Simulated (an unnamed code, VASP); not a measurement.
# Te (Tellurium): VASP beside the unnamed code, part 2 of 2

Wanted: the spread between two codes on one cell, functional and k mesh. The cell is taken from a series of runs on this material, whose earlier steps may have relaxed, scaled, displaced or heated it; both programs get it as it stands.

VASP 6.6.1 and the unnamed code.

So far: The structure; the unnamed code: zone-centre phonons, PBEsol.

## 3. VASP: zone-centre phonons, PBEsol

Level of this step: PBEsol; plane waves and PAW (Te) (VASP).

The same cell, functional, mesh and smearing now go to VASP, with its own data sets.

Lines of VASP's logs that name or quote its potential files are left out.

INCAR

```
SYSTEM = Te
PREC = Accurate
ENCUT = 500
EDIFF = 1E-08
NELM = 120
ISMEAR = 1
SIGMA = 0.2
LREAL = .FALSE.
ALGO = Normal
GGA = PS
NBANDS = 15
LORBIT = 11
LWAVE = .FALSE.
LCHARG = .FALSE.
ISIF = 2
IBRION = 8
LASPH = .TRUE.
GGA_COMPAT = .FALSE.
KPAR = 2
```

POSCAR

```
Te
1.0
    4.0957094553      0.0000000000      0.0000000000
   -2.0478547277      3.5469884348      0.0000000000
    0.0000000000      0.0000000000      5.9564284522
Te
3
Direct
    0.3011869682      0.0000000000      0.3333333333
    0.0000000000      0.3011869682      0.6666666667
    0.6988130318      0.6988130318      0.0000000000
```

KPOINTS

```
Automatic mesh
0
Gamma
12 12 8
0 0 0
```

Potentials, in the order of the species: Te (PBE family, release 64).

The run is started by

```sh
$ mpirun -np 2 vasp_std
```

Numbers of over 12 decimals in the logs are rounded to 6 here.

Output:

```text
[banner, memory and clock lines left out]
running    2 mpi-ranks, on    1 nodes
 distrk:  each k-point on    1 cores,    2 groups
 distr:  one band on    1 cores,    1 groups

 POSCAR found type information on POSCAR Te
 POSCAR found :  1 types and       3 ions
|                                                                             |
|               ----> ADVICE to this user running VASP <----                  |
|                                                                             |
|     You enforced a specific xc type in the INCAR file but a different       |
|     [... a line on the potential file left out ...]
|     I HOPE YOU KNOW WHAT YOU ARE DOING!                                     |
|                                                                             |

 LDA part: xc-table for (Slater+PW92), standard interpolation
 POSCAR, INCAR and KPOINTS ok, starting setup
 FFT: planning ... GRIDC
 FFT: planning ... GRID_SOFT
 FFT: planning ... GRID
 WAVECAR not read
 entering main loop
       N       E                     dE             d eps       ncg     rms          rms(c)
DAV:   1     0.705467724917E+02    0.70547E+02   -0.65214E+03  3930   0.947E+02
DAV:   2    -0.612034897072E+01   -0.76667E+02   -0.72909E+02  5296   0.142E+02
DAV:   3    -0.103962128545E+02   -0.42759E+01   -0.42405E+01  4714   0.379E+01
DAV:   4    -0.104612045121E+02   -0.64992E-01   -0.64971E-01  5367   0.554E+00
DAV:   5    -0.104624824164E+02   -0.12779E-02   -0.12779E-02  5025   0.723E-01    0.160E+01
DAV:   6    -0.104533590985E+02    0.91233E-02   -0.61007E-03  5099   0.488E-01    0.980E+00
DAV:   7    -0.104499396690E+02    0.34194E-02   -0.11652E-02  4623   0.668E-01    0.168E-01
DAV:   8    -0.104498109215E+02    0.12875E-03   -0.16296E-03  4490   0.236E-01    0.787E-02
DAV:   9    -0.104498155989E+02   -0.46775E-05   -0.49513E-05  5813   0.460E-02    0.582E-02
DAV:  10    -0.104498169732E+02   -0.13743E-05   -0.52929E-06  4588   0.151E-02    0.781E-03
DAV:  11    -0.104498161062E+02    0.86706E-06   -0.16442E-06  5197   0.763E-03    0.409E-03
DAV:  12    -0.104498162131E+02   -0.10698E-06   -0.24762E-07  4952   0.282E-03    0.148E-03
DAV:  13    -0.104498161537E+02    0.59442E-07   -0.40614E-08  4777   0.126E-03    0.101E-03
DAV:  14    -0.104498161491E+02    0.45643E-08   -0.29834E-09  2819   0.333E-04
   1 F= -.10449816E+02 E0= -.10451515E+02  d E =0.509569E-02
 Linear response reoptimize wavefunctions to high precision
DAV:   1    -0.104498161456E+02    0.35609E-08   -0.68099E-10  3708   0.168E-04
DAV:   2    -0.104498161456E+02   -0.68212E-12   -0.89381E-11  2623   0.627E-05
 Linear response DOF=           3
 Linear response progress:
  Degree of freedom:   1/  3
       N       E                     dE             d eps       ncg     rms          rms(c)
RMM:   1    -0.448331002247E-01   -0.44833E-01    0.33706E-02 22117   0.106E+00
RMM:   2    -0.433736149971E-01    0.14595E-02   -0.23302E-03 14991   0.279E-01    0.101E-01
RMM:   3    -0.433222406565E-01    0.51374E-04   -0.77459E-05 15774   0.565E-02    0.697E-02
RMM:   4    -0.433001514809E-01    0.22089E-04   -0.24279E-05 16012   0.257E-02    0.112E-02
RMM:   5    -0.433117593693E-01   -0.11608E-04   -0.68942E-07 16185   0.527E-03    0.571E-03
RMM:   6    -0.433216228962E-01   -0.98635E-05   -0.31438E-07 15964   0.241E-03    0.104E-03
RMM:   7    -0.433202645863E-01    0.13583E-05    0.62293E-08 16499   0.598E-04    0.395E-04
RMM:   8    -0.433191430619E-01    0.11215E-05    0.12876E-07 16069   0.232E-04    0.857E-05
RMM:   9    -0.433193406135E-01   -0.19755E-06   -0.13059E-07 16859   0.557E-05    0.493E-05
RMM:  10    -0.433193258183E-01    0.14795E-07   -0.36104E-09 16593   0.208E-05    0.168E-05
RMM:  11    -0.433193193954E-01    0.64229E-08   -0.87790E-09 17100   0.903E-06    0.106E-05
 first order change of Fermi-energy   0.29363E+00
 force on displaced ion       1 direction 1 :  -2.193   0.000   0.000
 Linear response progress:
  Degree of freedom:   2/  3
       N       E                     dE             d eps       ncg     rms          rms(c)
RMM:   1    -0.456967397926E-01   -0.45697E-01    0.27949E-02 40346   0.106E+00
RMM:   2    -0.442179884726E-01    0.14788E-02   -0.24100E-03 27299   0.279E-01    0.825E-02
RMM:   3    -0.441095446259E-01    0.10844E-03   -0.98293E-05 28543   0.590E-02    0.564E-02
RMM:   4    -0.440613805983E-01    0.48164E-04   -0.36384E-05 29006   0.288E-02    0.136E-02
RMM:   5    -0.440791317878E-01   -0.17751E-04   -0.12663E-06 29347   0.595E-03    0.750E-03
RMM:   6    -0.440934670007E-01   -0.14335E-04   -0.26981E-07 29273   0.225E-03    0.988E-04
RMM:   7    -0.440925827878E-01    0.88421E-06    0.13920E-07 30194   0.464E-04    0.572E-04
RMM:   8    -0.440920718793E-01    0.51091E-06    0.10154E-07 29961   0.177E-04    0.486E-05
RMM:   9    -0.440921591520E-01   -0.87273E-07   -0.11810E-07 30860   0.406E-05    0.271E-05
RMM:  10    -0.440921427582E-01    0.16394E-07   -0.31206E-08 30388   0.149E-05    0.604E-06
RMM:  11    -0.440921435552E-01   -0.79700E-09   -0.27693E-08 30918   0.672E-06    0.524E-06
 first order change of Fermi-energy   0.61680E-04
 force on displaced ion       1 direction 2 :  -0.002  -2.186  -0.058
 Linear response progress:
  Degree of freedom:   3/  3
       N       E                     dE             d eps       ncg     rms          rms(c)
RMM:   1    -0.592045832984E-01   -0.59205E-01    0.48827E-02 43129   0.111E+00
RMM:   2    -0.562079361082E-01    0.29966E-02   -0.31485E-03 27513   0.312E-01    0.325E-01
RMM:   3    -0.558673324901E-01    0.34060E-03   -0.80718E-04 28387   0.111E-01    0.226E-01
RMM:   4    -0.558504314487E-01    0.16901E-04   -0.15691E-05 28781   0.251E-02    0.111E-01
RMM:   5    -0.558696026827E-01   -0.19171E-04   -0.35480E-06 29486   0.126E-02    0.437E-03
RMM:   6    -0.558733033925E-01   -0.37007E-05   -0.24577E-09 29662   0.245E-03    0.281E-03
RMM:   7    -0.558771476601E-01   -0.38443E-05   -0.14993E-07 29440   0.114E-03    0.476E-04
RMM:   8    -0.558769358540E-01    0.21181E-06    0.25782E-07 30354   0.294E-04    0.256E-04
RMM:   9    -0.558771495122E-01   -0.21366E-06   -0.92644E-08 29491   0.127E-04    0.450E-05
RMM:  10    -0.558772706746E-01   -0.12116E-06   -0.15676E-07 31536   0.340E-05    0.114E-05
RMM:  11    -0.558772860186E-01   -0.15344E-07    0.16288E-08 30640   0.121E-05    0.353E-06
RMM:  12    -0.558772810676E-01    0.49510E-08    0.18211E-09 29812   0.574E-06    0.132E-06
 first order change of Fermi-energy   0.26966E-04
 force on displaced ion       1 direction 3 :  -0.001  -0.060  -5.185
 Linear response finished
```

Hardware: 2 MPI ranks of AMD EPYC 7R43 (Zen 3), shared host.

Parts of OUTCAR (step 3):

```text
ion  position               nearest neighbor table
   1  0.301  0.000  0.333-   3 2.92   2 2.92   3 3.18   3 3.18   2 3.18   2 3.18
   2  0.000  0.301  0.667-   3 2.92   1 2.92   3 3.18   3 3.18   1 3.18   1 3.18
   3  0.699  0.699  0.000-   1 2.92   2 2.92   2 3.18   1 3.18   1 3.18   2 3.18

  LATTYP: Found a hexagonal cell.
 ALAT       =     4.0957094553
 C/A-ratio  =     1.4543093247

 Subroutine GETGRP returns: Found  6 space group operations
 (whereof  2 operations were pure point group operations)

The static configuration has the point symmetry C_2 .
 The point group associated with its full space group is D_3 .

 Found    131 irreducible k-points:

   k-points           NKPTS =    131   k-points in BZ     NKDIM =    131   number of bands    NBANDS=     15

   dimension x,y,z NGX =    30 NGY =   30 NGZ =   48
   dimension x,y,z NGXF=    60 NGYF=   60 NGZF=   96

   ENCUT  =  500.0 eV  36.75 Ry    6.06 a.u.   7.47  7.47 10.86*2*pi/ulx,y,z

   NELECT =      18.0000    total number of electrons

 k-points in reciprocal lattice and weights: Automatic mesh
   0.00000000  0.00000000  0.00000000       0.001
   0.08333333 -0.00000000  0.00000000       0.005
   0.16666667 -0.00000000  0.00000000       0.005
   0.25000000 -0.00000000  0.00000000       0.005
   0.33333333 -0.00000000  0.00000000       0.005
   0.41666667 -0.00000000  0.00000000       0.005
   0.50000000 -0.00000000  0.00000000       0.003
   0.08333333  0.08333333  0.00000000       0.005
   0.16666667  0.08333333  0.00000000       0.010
[...]
0.33333333  0.25000000  0.50000000       0.010
   0.33333333  0.33333333  0.50000000       0.002

 average (electrostatic) potential at core
       1 -86.9874       2 -86.9874       3 -86.9874

  Total        2.6987226      2.6987226      2.7427956     -0.0000000      0.0000000      0.0000000
  in kB       49.9682327     49.9682327     50.7842665     -0.0000000      0.0000000      0.0000000
  external PRESSURE =      50.2402439 kB  Pullay stress =       0.0000000 kB

  energy-cutoff  :      500.00
  volume of cell :       86.53
      direct lattice vectors                 reciprocal lattice vectors
     4.095709455  0.000000000  0.000000000     0.244157944  0.140964655  0.000000000
    -2.047854728  3.546988435  0.000000000     0.000000000  0.281929309  0.000000000
     0.000000000  0.000000000  5.956428452     0.000000000  0.000000000  0.167885841

 POSITION                                       TOTAL-FORCE (eV/Angst)
 -----------------------------------------------------------------------------------
      1.23357      0.00000      1.98548         0.012647      0.000000     -0.000000
     -0.61679      1.06831      3.97095        -0.006323      0.010952      0.000000
      1.43107      2.47868      0.00000        -0.006323     -0.010952     -0.000000
 -----------------------------------------------------------------------------------
    total drift:                                0.000000     -0.000000      0.000000

 Eigenvectors and eigenvalues of the dynamical matrix
 ----------------------------------------------------

   1 f  =    3.860397 THz    24.255587 2PiTHz  128.768968 cm-1    15.965310 meV
             X         Y         Z           dx          dy          dz
      1.233574  0.000000  1.985476     0.013224    0.006182    0.346081
     -0.616787  1.068307  3.970952    -0.001240   -0.014541    0.467156
      1.431068  2.478682  0.000000    -0.011954    0.008346   -0.813237

   2 f  =    3.860397 THz    24.255587 2PiTHz  128.768968 cm-1    15.965310 meV
             X         Y         Z           dx          dy          dz
      1.233574  0.000000  1.985476     0.006191   -0.013204   -0.739235
     -0.616787  1.068307  3.970952    -0.014532    0.001260    0.669332
      1.431068  2.478682  0.000000     0.008355    0.011974    0.069903

   3 f  =    2.677474 THz    16.823068 2PiTHz   89.310933 cm-1    11.073139 meV
             X         Y         Z           dx          dy          dz
      1.233574  0.000000  1.985476    -0.577350    0.000000   -0.000000
     -0.616787  1.068307  3.970952     0.288675   -0.500000    0.000000
      1.431068  2.478682  0.000000     0.288675    0.500000    0.000000

   4 f  =    2.671220 THz    16.783770 2PiTHz   89.102307 cm-1    11.047273 meV
             X         Y         Z           dx          dy          dz
      1.233574  0.000000  1.985476    -0.000000    0.577350    0.000057
     -0.616787  1.068307  3.970952    -0.500000   -0.288675    0.000057
      1.431068  2.478682  0.000000     0.500000   -0.288675    0.000057

   5 f  =    2.328422 THz    14.629907 2PiTHz   77.667797 cm-1     9.629575 meV
             X         Y         Z           dx          dy          dz
      1.233574  0.000000  1.985476     0.514586    0.261522   -0.009351
     -0.616787  1.068307  3.970952    -0.030626   -0.576396   -0.011253
      1.431068  2.478682  0.000000    -0.483678    0.314731    0.020605

   6 f  =    2.328422 THz    14.629907 2PiTHz   77.667797 cm-1     9.629575 meV
             X         Y         Z           dx          dy          dz
      1.233574  0.000000  1.985476    -0.261617    0.514398   -0.018393
     -0.616787  1.068307  3.970952     0.576300   -0.030814    0.017295
      1.431068  2.478682  0.000000    -0.314826   -0.483866    0.001098

   7 f/i=    0.000261 THz     0.001643 2PiTHz    0.008720 cm-1     0.001081 meV
             X         Y         Z           dx          dy          dz
      1.233574  0.000000  1.985476     0.000000    0.000057   -0.577350
     -0.616787  1.068307  3.970952    -0.000049   -0.000028   -0.577350
      1.431068  2.478682  0.000000     0.000049   -0.000028   -0.577350

   8 f/i=    0.000432 THz     0.002715 2PiTHz    0.014414 cm-1     0.001787 meV
             X         Y         Z           dx          dy          dz
      1.233574  0.000000  1.985476     0.481442   -0.318589   -0.000007
     -0.616787  1.068307  3.970952     0.481524   -0.318425   -0.000005
      1.431068  2.478682  0.000000     0.481625   -0.318578    0.000012

   9 f/i=    0.000432 THz     0.002715 2PiTHz    0.014414 cm-1     0.001787 meV
             X         Y         Z           dx          dy          dz
      1.233574  0.000000  1.985476    -0.318472   -0.481619   -0.000010
     -0.616787  1.068307  3.970952    -0.318636   -0.481537    0.000011
      1.431068  2.478682  0.000000    -0.318483   -0.481436   -0.000001

 ELASTIC MODULI CONTR FROM IONIC RELAXATION (kBar)
 Direction    XX          YY          ZZ          XY          YZ          ZX
 --------------------------------------------------------------------------------
 XX        -134.8243    -44.3169   -101.4462      0.0000    -73.5513      0.0000
 YY         -44.3169   -134.8243   -101.4462      0.0000     73.5513     -0.0000
 ZZ        -101.4462   -101.4462   -114.8964      0.0000     -0.0000     -0.0000
 XY           0.0000      0.0000      0.0000    -45.3621     -0.0000    -73.2079
 YZ         -73.5513     73.5513     -0.0000     -0.0000   -121.6171      0.0000
 ZX           0.0000     -0.0000     -0.0000    -73.2079      0.0000   -120.0142
 --------------------------------------------------------------------------------
```

## 4. Differences

Known differences besides the potentials themselves: the data sets hold 48 valence electrons in the unnamed code (on its PAW soft_1 files) and 18 in VASP; the cutoff is 420 eV in the unnamed code and 500 eV in VASP; the unnamed code makes its cores anew for this functional, VASP keeps those of its PBE data sets. Total energies have different zeros and are not compared.

Both answers:

| quantity | unnamed code | VASP | difference |
| --- | --- | --- | --- |
| optical mode 1 to 2 (cm⁻¹) | 76.4 | 77.7 | -1.59 % |
| optical mode 3 (cm⁻¹) | 87.7 | 89.1 | -1.61 % |
| optical mode 4 (cm⁻¹) | 88.2 | 89.3 | -1.21 % |
| optical mode 5 to 6 (cm⁻¹) | 127.0 | 128.8 | -1.40 % |

Modes are paired by rising frequency, not by their patterns, so a pair may set unlike modes beside each other; they are those without the splitting of longitudinal modes.

## 5. Results

```
r.m.s. difference of the optical zone-centre modes, each program's sorted by frequency (zone-centre phonons, PBEsol) : 1.5 cm⁻¹
difference in optical mode 3 (zone-centre phonons, PBEsol)                                                           : -1.6 %
```

The r.m.s. difference of the optical zone-centre modes, each program's sorted by frequency is 1.5 cm⁻¹ (zone-centre phonons, PBEsol). The data sets hold unlike numbers of valence electrons (48 in the unnamed code and 18 in VASP), so part of the differences may come from the potentials. Among the rows given in per cent, the largest difference of the zone-centre phonons, PBEsol pair is in optical mode 3, -1.6 %. How closely two codes agree says nothing of how well the functional describes the real material.

[Lines on the potential files, build, host, timing and source positions are cut from VASP's logs without a mark.]

[Logs are printed without paths, hosts, clocks, repeated set-up lines and the standing remarks that a program may print on its own settings, such as how far it seeks lower states.]

[Hosts, paths, dates, database ids (printed as entryN), source tags and the programs' standing remarks are cut or masked in the printed files.]

[VASP runs that did not converge can be left out without a line of their own.]
